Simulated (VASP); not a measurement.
# LaGe3Ru (I4mm) in VASP: further runs

LaGe3Ru is run at these levels: PBEsol; tasks: single point.

All numbers are computed with VASP 6.6.1; they aren't measurements. Logs are shortened: lines on timing, memory, paths and dates and some standing lists are left out, and cuts for length are marked.

## Step 1: The cell of the first run

It takes space group I4mm (No. 107, tetragonal). Conventional cell: a = 4.452 Å, b = 4.452 Å, c = 10.174 Å, α = 90.00°, β = 90.00°, γ = 90.00°. Ge (site symmetry 4mm) has 1 Ru at 2.38 Å and 4 Ge at 2.79 Å within 3.1 Å. Ge (site symmetry 2mm) has 2 Ru at 2.45 Å and 6 Ge at 2.79 to 3.15 Å and 2 La at 3.30 Å within 3.3 Å. Within 4.5 Å of La (site symmetry 4mm) lie 13 Ge at 3.24 to 4.34 Å and 5 Ru at 3.45 to 3.55 Å and 4 La at 4.45 Å. Within 3.1 Å of Ru (site symmetry 4mm) lie 5 Ge at 2.38 to 2.45 Å.

## Step 2: Single point, PBEsol

The input, INCAR:

```
SYSTEM = LaGe3Ru
PREC     = Accurate       ! precision mode
ENCUT    = 520            ! plane-wave cutoff, eV
EDIFF    = 1E-6           ! SCF threshold, eV
ISMEAR   = 0              ! smearing method
SIGMA    = 0.1            ! smearing width, eV
LREAL    = .FALSE.        ! projectors in reciprocal space
LASPH    = .TRUE.         ! aspherical terms in the spheres
NELM     = 80             ! most SCF steps
ALGO     = Normal         ! electronic algorithm
ISIF     = 2              ! what is computed and relaxed
LWAVE    = .FALSE.        ! write WAVECAR
LCHARG   = .FALSE.        ! write CHGCAR
GGA      = PS             ! functional
NBANDS   = 42             ! bands
```

The input, KPOINTS:

```
Automatic mesh
0
G
  6 6 6
  0 0 0
```

The input, POSCAR:

```
LaGe3Ru
1.0
   -2.2258248000      2.2258248000      5.0868880500
    2.2258248000     -2.2258248000      5.0868880500
    2.2258248000      2.2258248000     -5.0868880500
Ge La Ru
3 1 1
Direct
    0.4250181200      0.4250181200      0.0000000000
    0.2592196500      0.7592196500      0.5000000000
    0.7592196500      0.2592196500      0.5000000000
    0.9984045600      0.9984045600      0.0000000000
    0.6591370300      0.6591370300      0.0000000000
```

Potentials or basis: VASP PAW PBE potentials, release 64 (Ge_d, La, Ru_pv).

Started as:

```console
cat potpaw_PBE.64/Ge_d/POTCAR potpaw_PBE.64/La/POTCAR potpaw_PBE.64/Ru_pv/POTCAR > POTCAR
mpirun -np 1 vasp_std > vasp.out
```

OUTCAR:

```text
SYSTEM = LaGe3Ru
   PREC = Accurate
   ENCUT = 520
   EDIFF = 1E-6
   ISMEAR = 0
   LREAL = .FALSE.
   LASPH = .TRUE.
   NELM = 80
   ISIF = 2
   GGA = PS

 ion  position               nearest neighbor table
   1  0.425  0.425  0.000-   5 2.38   3 2.79   2 2.79   2 2.79   3 2.79   4 3.24   4 3.24   4 3.24
                             4 3.24
   2  0.259  0.759  0.500-   5 2.45   5 2.45   1 2.79   1 2.79   4 3.30   4 3.30
   3  0.759  0.259  0.500-   5 2.45   5 2.45   1 2.79   1 2.79   4 3.30   4 3.30
   4  0.998  0.998  0.000-   1 3.24   1 3.24   1 3.24   1 3.24   2 3.30   3 3.30   3 3.30   2 3.30
                             5 3.45
   5  0.659  0.659  0.000-   1 2.38   3 2.45   2 2.45   2 2.45   3 2.45   4 3.45

  LATTYP: Found a body centered tetragonal cell.
 ALAT       =     4.4516496000
 C/A-ratio  =     2.2853946321

  Lattice vectors:

 A1 = (  -2.2258248000,   2.2258248000,   5.0868880500)
 A2 = (   2.2258248000,  -2.2258248000,   5.0868880500)
 A3 = (   2.2258248000,   2.2258248000,  -5.0868880500)

Analysis of symmetry for initial positions (statically):
=====================================================================
 Subroutine PRICEL returns:
 Original cell was already a primitive cell.

 Routine SETGRP: Setting up the symmetry group for a
 body centered tetragonal supercell.

 Subroutine GETGRP returns: Found  8 space group operations
 (whereof  8 operations were pure point group operations)
 out of a pool of 16 trial point group operations.

The static configuration has the point symmetry C_4v.

Analysis of symmetry for dynamics (positions and initial velocities):
=====================================================================
 Subroutine PRICEL returns:
 Original cell was already a primitive cell.

 Routine SETGRP: Setting up the symmetry group for a
 body centered tetragonal supercell.

 Subroutine GETGRP returns: Found  8 space group operations
 (whereof  8 operations were pure point group operations)
 out of a pool of 16 trial point group operations.

The dynamic configuration has the point symmetry C_4v.

 Subroutine INISYM returns: Found  8 space group operations
 (whereof  8 operations are pure point group operations),
 and found     1 'primitive' translations

----------------------------------------------------------------------------------------

                                     Primitive cell

  volume of cell :     100.8078

  direct lattice vectors                    reciprocal lattice vectors
    -2.225824800  2.225824800  5.086888050     0.000000000  0.224635829  0.098291921
     2.225824800 -2.225824800  5.086888050     0.224635829  0.000000000  0.098291921
     2.225824800  2.225824800 -5.086888050     0.224635829  0.224635829  0.000000000

  length of vectors
     5.982058351  5.982058351  5.982058351     0.245199016  0.245199016  0.317683037

  position of ions in fractional coordinates (direct lattice)
     0.425018120  0.425018120  0.000000000
     0.259219650  0.759219650  0.500000000
     0.759219650  0.259219650  0.500000000
     0.998404560  0.998404560  0.000000000
     0.659137030  0.659137030  0.000000000

  ion indices of the primitive-cell ions
   primitive index   ion index
                 1           1
                 2           2
                 3           3
                 4           4
                 5           5

----------------------------------------------------------------------------------------

 KPOINTS: Automatic mesh

Automatic generation of k-mesh.
 Grid dimensions read from file:
 generate k-points for:    6    6    6

 Generating k-lattice:

  Cartesian coordinates                     Fractional coordinates (reciprocal lattice)
     0.000000000  0.037439305  0.016381987     0.166666667  0.000000000 -0.000000000
     0.037439305  0.000000000  0.016381987     0.000000000  0.166666667 -0.000000000
     0.037439305  0.037439305  0.000000000     0.000000000  0.000000000  0.166666667

  Length of vectors
     0.040866503  0.040866503  0.052947173

  Shift w.r.t. Gamma in fractional coordinates (k-lattice)
     0.000000000  0.000000000  0.000000000

 Subroutine IBZKPT returns following result:
 ===========================================

 Found     30 irreducible k-points:

 Following reciprocal coordinates:
            Coordinates               Weight
  0.000000  0.000000  0.000000      1.000000
  0.166667  0.000000 -0.000000      8.000000
  0.333333 -0.000000  0.000000      8.000000
  0.500000 -0.000000  0.000000      4.000000
  0.166667  0.166667  0.000000      8.000000
  0.333333  0.166667  0.000000     16.000000
[... 16 lines left out ...]
 -0.333333 -0.333333  0.166667      8.000000
 -0.166667 -0.333333  0.166667      8.000000
 [... further k-points ...]
   k-points           NKPTS =     30   k-points in BZ     NKDIM =     30   number of bands    NBANDS=     42
   number of dos      NEDOS =    301   number of ions     NIONS =      5
   total plane-waves  NPLWV = 110592
   dimension x,y,z NGX =    48 NGY =   48 NGZ =   48
   dimension x,y,z NGXF=    96 NGYF=   96 NGZF=   96
   ions per type =               3   1   1
   NGX,Y,Z   is equivalent  to a cutoff of  13.34, 13.34, 13.34 a.u.
   NGXF,Y,Z  is equivalent  to a cutoff of  26.68, 26.68, 26.68 a.u.
 SYSTEM =  LaGe3Ru
   PREC   = accura    normal or accurate (medium, high low for compatibility)
   ISTART =      0    job   : 0-new  1-cont  2-samecut
   ICHARG =      2    charge: 1-file 2-atom 10-const
   ISPIN  =      1    spin polarized calculation?
   LNONCOLLINEAR =      F non collinear calculations
   LSORBIT =      F    spin-orbit coupling
   LASPH  =      T    aspherical Exc in radial PAW
   ENCUT  =  520.0 eV  38.22 Ry    6.18 a.u.  11.12 11.12 11.12*2*pi/ulx,y,z
   NELM   =     80;   NELMIN=  2; NELMDL= -5     # of ELM steps
   EDIFF  = 0.1E-05   stopping-criterion for ELM
   LREAL  =      F    real-space projection
   EDIFFG = 0.1E-04   stopping-criterion for IOM
   NSW    =      0    number of steps for IOM
   IBRION =     -1    ionic relax: 0-MD 1-quasi-New 2-CG
   NFREE  =      0    steps in history (QN), initial steepest desc. (CG)
   ISIF   =      2    stress and relaxation
   ISYM   =      2    0-nonsym 1-usesym 2-fastsym
   POTIM  = 0.5000    time-step for ionic-motion
   TEBEG  =    0.0;   TEEND  =   0.0 temperature during run
   PSTRESS=    0.0 pullay stress
   NELECT =      67.0000    total number of electrons
   NUPDOWN=      -1.0000    fix difference up-down
   EMIN   =  10.00;   EMAX   =-10.00  energy-range for DOS
   EFERMI =   0.00;   METHOD = LEGACY
   ISMEAR =     0;   SIGMA  =   0.10  broadening in eV -4-tet -1-fermi 0-gaus
   EFERMI_NEDOS =   21; number of points for ismear=-14 and -15
   IALGO  =     38    algorithm
   IMIX   =      4    mixing-type and parameters
     AMIX     =   0.40;   BMIX     =  1.00
     AMIX_MAG =   1.60;   BMIX_MAG =  1.00
  volume/ion in A,a.u.               =      20.16       136.06
  Fermi-wavevector in a.u.,A,eV,Ry     =   1.428680  2.699814 27.771224  2.041127
  Thomas-Fermi vector in A             =   2.548716
   LORBIT       =      0    0 simple, 1 ext, 2 COOP (PROOUT), +10 PAW based schemes
   GGA     = PS    functional components
   LHFCALC =     F    Hartree Fock is set to
   AEXX    =    0.0000 exact exchange contribution
   IVDW    =     0    specifies the selected vdW correction
   LEPSILON=     F    determine dielectric tensor
   LRPA    =     F    only Hartree local field effects (RPA)
 non-spin polarized calculation
 Gauss-broadening in eV      SIGMA  =   0.10
  energy-cutoff  :      520.00
  volume of cell :      100.81
 maximum number of plane-waves:      2762
 NGX is ok and might be reduce to    48
   NGX = 23   NGY = 23   NGZ = 23

 number of electron      67.0000010 magnetization

 Free energy of the ion-electron system (eV)
  ---------------------------------------------------
  ext. energy  EPLUGINS =         0.00000000
  ---------------------------------------------------
  free energy    TOTEN  =       -33.63575525 eV

  energy without entropy =      -33.62840701  energy(sigma->0) =      -33.63208113

 E-fermi :   8.0624     XC(G=0): -11.4691

 val. band max:        8.0165891191   @ k =  -0.1667   0.3333   0.1667
 cond. band min:       8.1174575122   @ k =   0.5000  -0.0000   0.0000
 fundamental gap:      0.1008683932
 Fermi energy:         8.0623563164

 k-point     1 :       0.0000    0.0000    0.0000
  band No.  band energies     occupation
      1     -34.0370      2.00000
      2     -34.0370      2.00000
      3     -34.0295      2.00000
      4     -24.3987      2.00000
      5     -16.2141      2.00000
      6     -16.1908      2.00000
[... 34 lines left out ...]
     41      10.4794      0.00000
     42      10.5120      0.00000

 k-point     2 :       0.1667    0.0000   -0.0000
  band No.  band energies     occupation
      1     -34.0378      2.00000
      2     -34.0370      2.00000
      3     -34.0293      2.00000
      4     -24.3961      2.00000
      5     -16.2120      2.00000
      6     -16.1866      2.00000
[... 34 lines left out ...]
     41      10.4995      0.00000
     42      10.5454      0.00000

 k-point     3 :       0.3333   -0.0000    0.0000
  band No.  band energies     occupation
      1     -34.0392      2.00000
      2     -34.0370      2.00000
      3     -34.0289      2.00000
      4     -24.3908      2.00000
      5     -16.2055      2.00000
      6     -16.1859      2.00000
[... 34 lines left out ...]
     41      10.4827      0.00000
     42      10.5822      0.00000

 k-point     4 :       0.5000   -0.0000    0.0000
  band No.  band energies     occupation
      1     -34.0399      2.00000
      2     -34.0370      2.00000
      3     -34.0287      2.00000
      4     -24.3882      2.00000
      5     -16.1974      2.00000
      6     -16.1927      2.00000
[... 844 lines left out ...]
     41      10.4408      0.00000
     42      10.5986      0.00000

 k-point    23 :      -0.3333   -0.3333    0.1667
  band No.  band energies     occupation
      1     -34.0378      2.00000
      2     -34.0377      2.00000
      3     -34.0291      2.00000
      4     -24.3929      2.00000
      5     -16.2115      2.00000
      6     -16.1868      2.00000
[... 34 lines left out ...]
     41      10.4252      0.00000
     42      10.4847      0.00000

 k-point    24 :      -0.1667   -0.3333    0.1667
  band No.  band energies     occupation
      1     -34.0378      2.00000
      2     -34.0370      2.00000
      3     -34.0293      2.00000
      4     -24.3955      2.00000
      5     -16.2126      2.00000
      6     -16.1866      2.00000
[... 34 lines left out ...]
     41      10.4354      0.00000
     42      10.5647      0.00000

 [... further k-points ...]
[... 5 lines left out ...]
  --------------------------------------------------------------------------------------
  -------------------------------------------------------------------------------------
  Total       -2.4148001     -2.4148001     -2.0742848      0.0000000      0.0000000      0.0000000
  in kB      -38.3793523    -38.3793523    -32.9674110      0.0000000      0.0000000      0.0000000
  external PRESSURE =     -36.5753719 kB  Pullay stress =       0.0000000 kB

 VOLUME and BASIS-vectors are now :
 -----------------------------------------------------------------------------
  energy-cutoff  :      520.00
  volume of cell :      100.81
      direct lattice vectors                 reciprocal lattice vectors
    -2.225824800  2.225824800  5.086888050     0.000000000  0.224635829  0.098291921
     2.225824800 -2.225824800  5.086888050     0.224635829  0.000000000  0.098291921
     2.225824800  2.225824800 -5.086888050     0.224635829  0.224635829  0.000000000

 POSITION                                       TOTAL-FORCE (eV/Angst)
 -----------------------------------------------------------------------------------
      0.00000      0.00000      4.32404        -0.000000     -0.000000      0.104924
      2.22582      0.00000      2.63724        -0.000000      0.000000     -0.041674
      0.00000      2.22582      2.63724         0.000000     -0.000000     -0.041674
      0.00000      0.00000     10.15754         0.000000      0.000000     -0.043979
      0.00000      0.00000      6.70591        -0.000000     -0.000000      0.022403
 -----------------------------------------------------------------------------------
    total drift:                               -0.000001     -0.000001      0.000178

  FREE ENERGIE OF THE ION-ELECTRON SYSTEM (eV)
  ---------------------------------------------------
  free  energy   TOTEN  =       -33.6357552483 eV

  energy  without entropy=      -33.6284070112  energy(sigma->0) =      -33.63208113
```

Run time: 5.3 min. Hardware: 1 thread of Oxide Virtual Turin-like, shared host; peak memory 0.38 GiB.

What came out:

- Free energy: -33.6358 eV
- Pressure: -3.7 GPa
- Largest force: 0.105 eV/Å
- Band gap on the k mesh: zero (an odd number of electrons rules out a gap without spin polarisation)

Forces in eV/Å, atoms in the order of the input:
```
Ge   0.000  0.000  0.105
Ge   0.000  0.000 -0.042
Ge   0.000  0.000 -0.042
La   0.000  0.000 -0.044
Ru   0.000  0.000  0.022
```

Levels at points of the mesh, in eV from the Fermi level:
| k point | band 32 | band 33 | band 34 | band 35 | band 36 | band 37 |
| --- | --- | --- | --- | --- | --- | --- |
| (0.00, 0.00, 0.00) | -0.68 | -0.68 | 0.39 | 0.39 | 1.70 | 1.76 |
| (0.50, 0.00, 0.00) | -1.35 | -0.82 | 0.06 | 0.85 | 1.70 | 2.21 |
| (0.50, 0.50, 0.00) | -1.85 | -0.92 | -0.76 | 2.00 | 2.05 | 2.20 |
| (0.50, 0.50, 0.50) | -1.44 | 0.22 | 1.16 | 1.16 | 1.25 | 1.78 |

Caveat: the cell stands under tension; the PAW data sets were made with another functional, which shifts forces and pressure a little; spin-orbit coupling is left out, which moves the levels of the heavy elements.

(Continued in part 2 of 2.)

The gap in the log of VASP goes by the Fermi energy; the results here count the filled bands.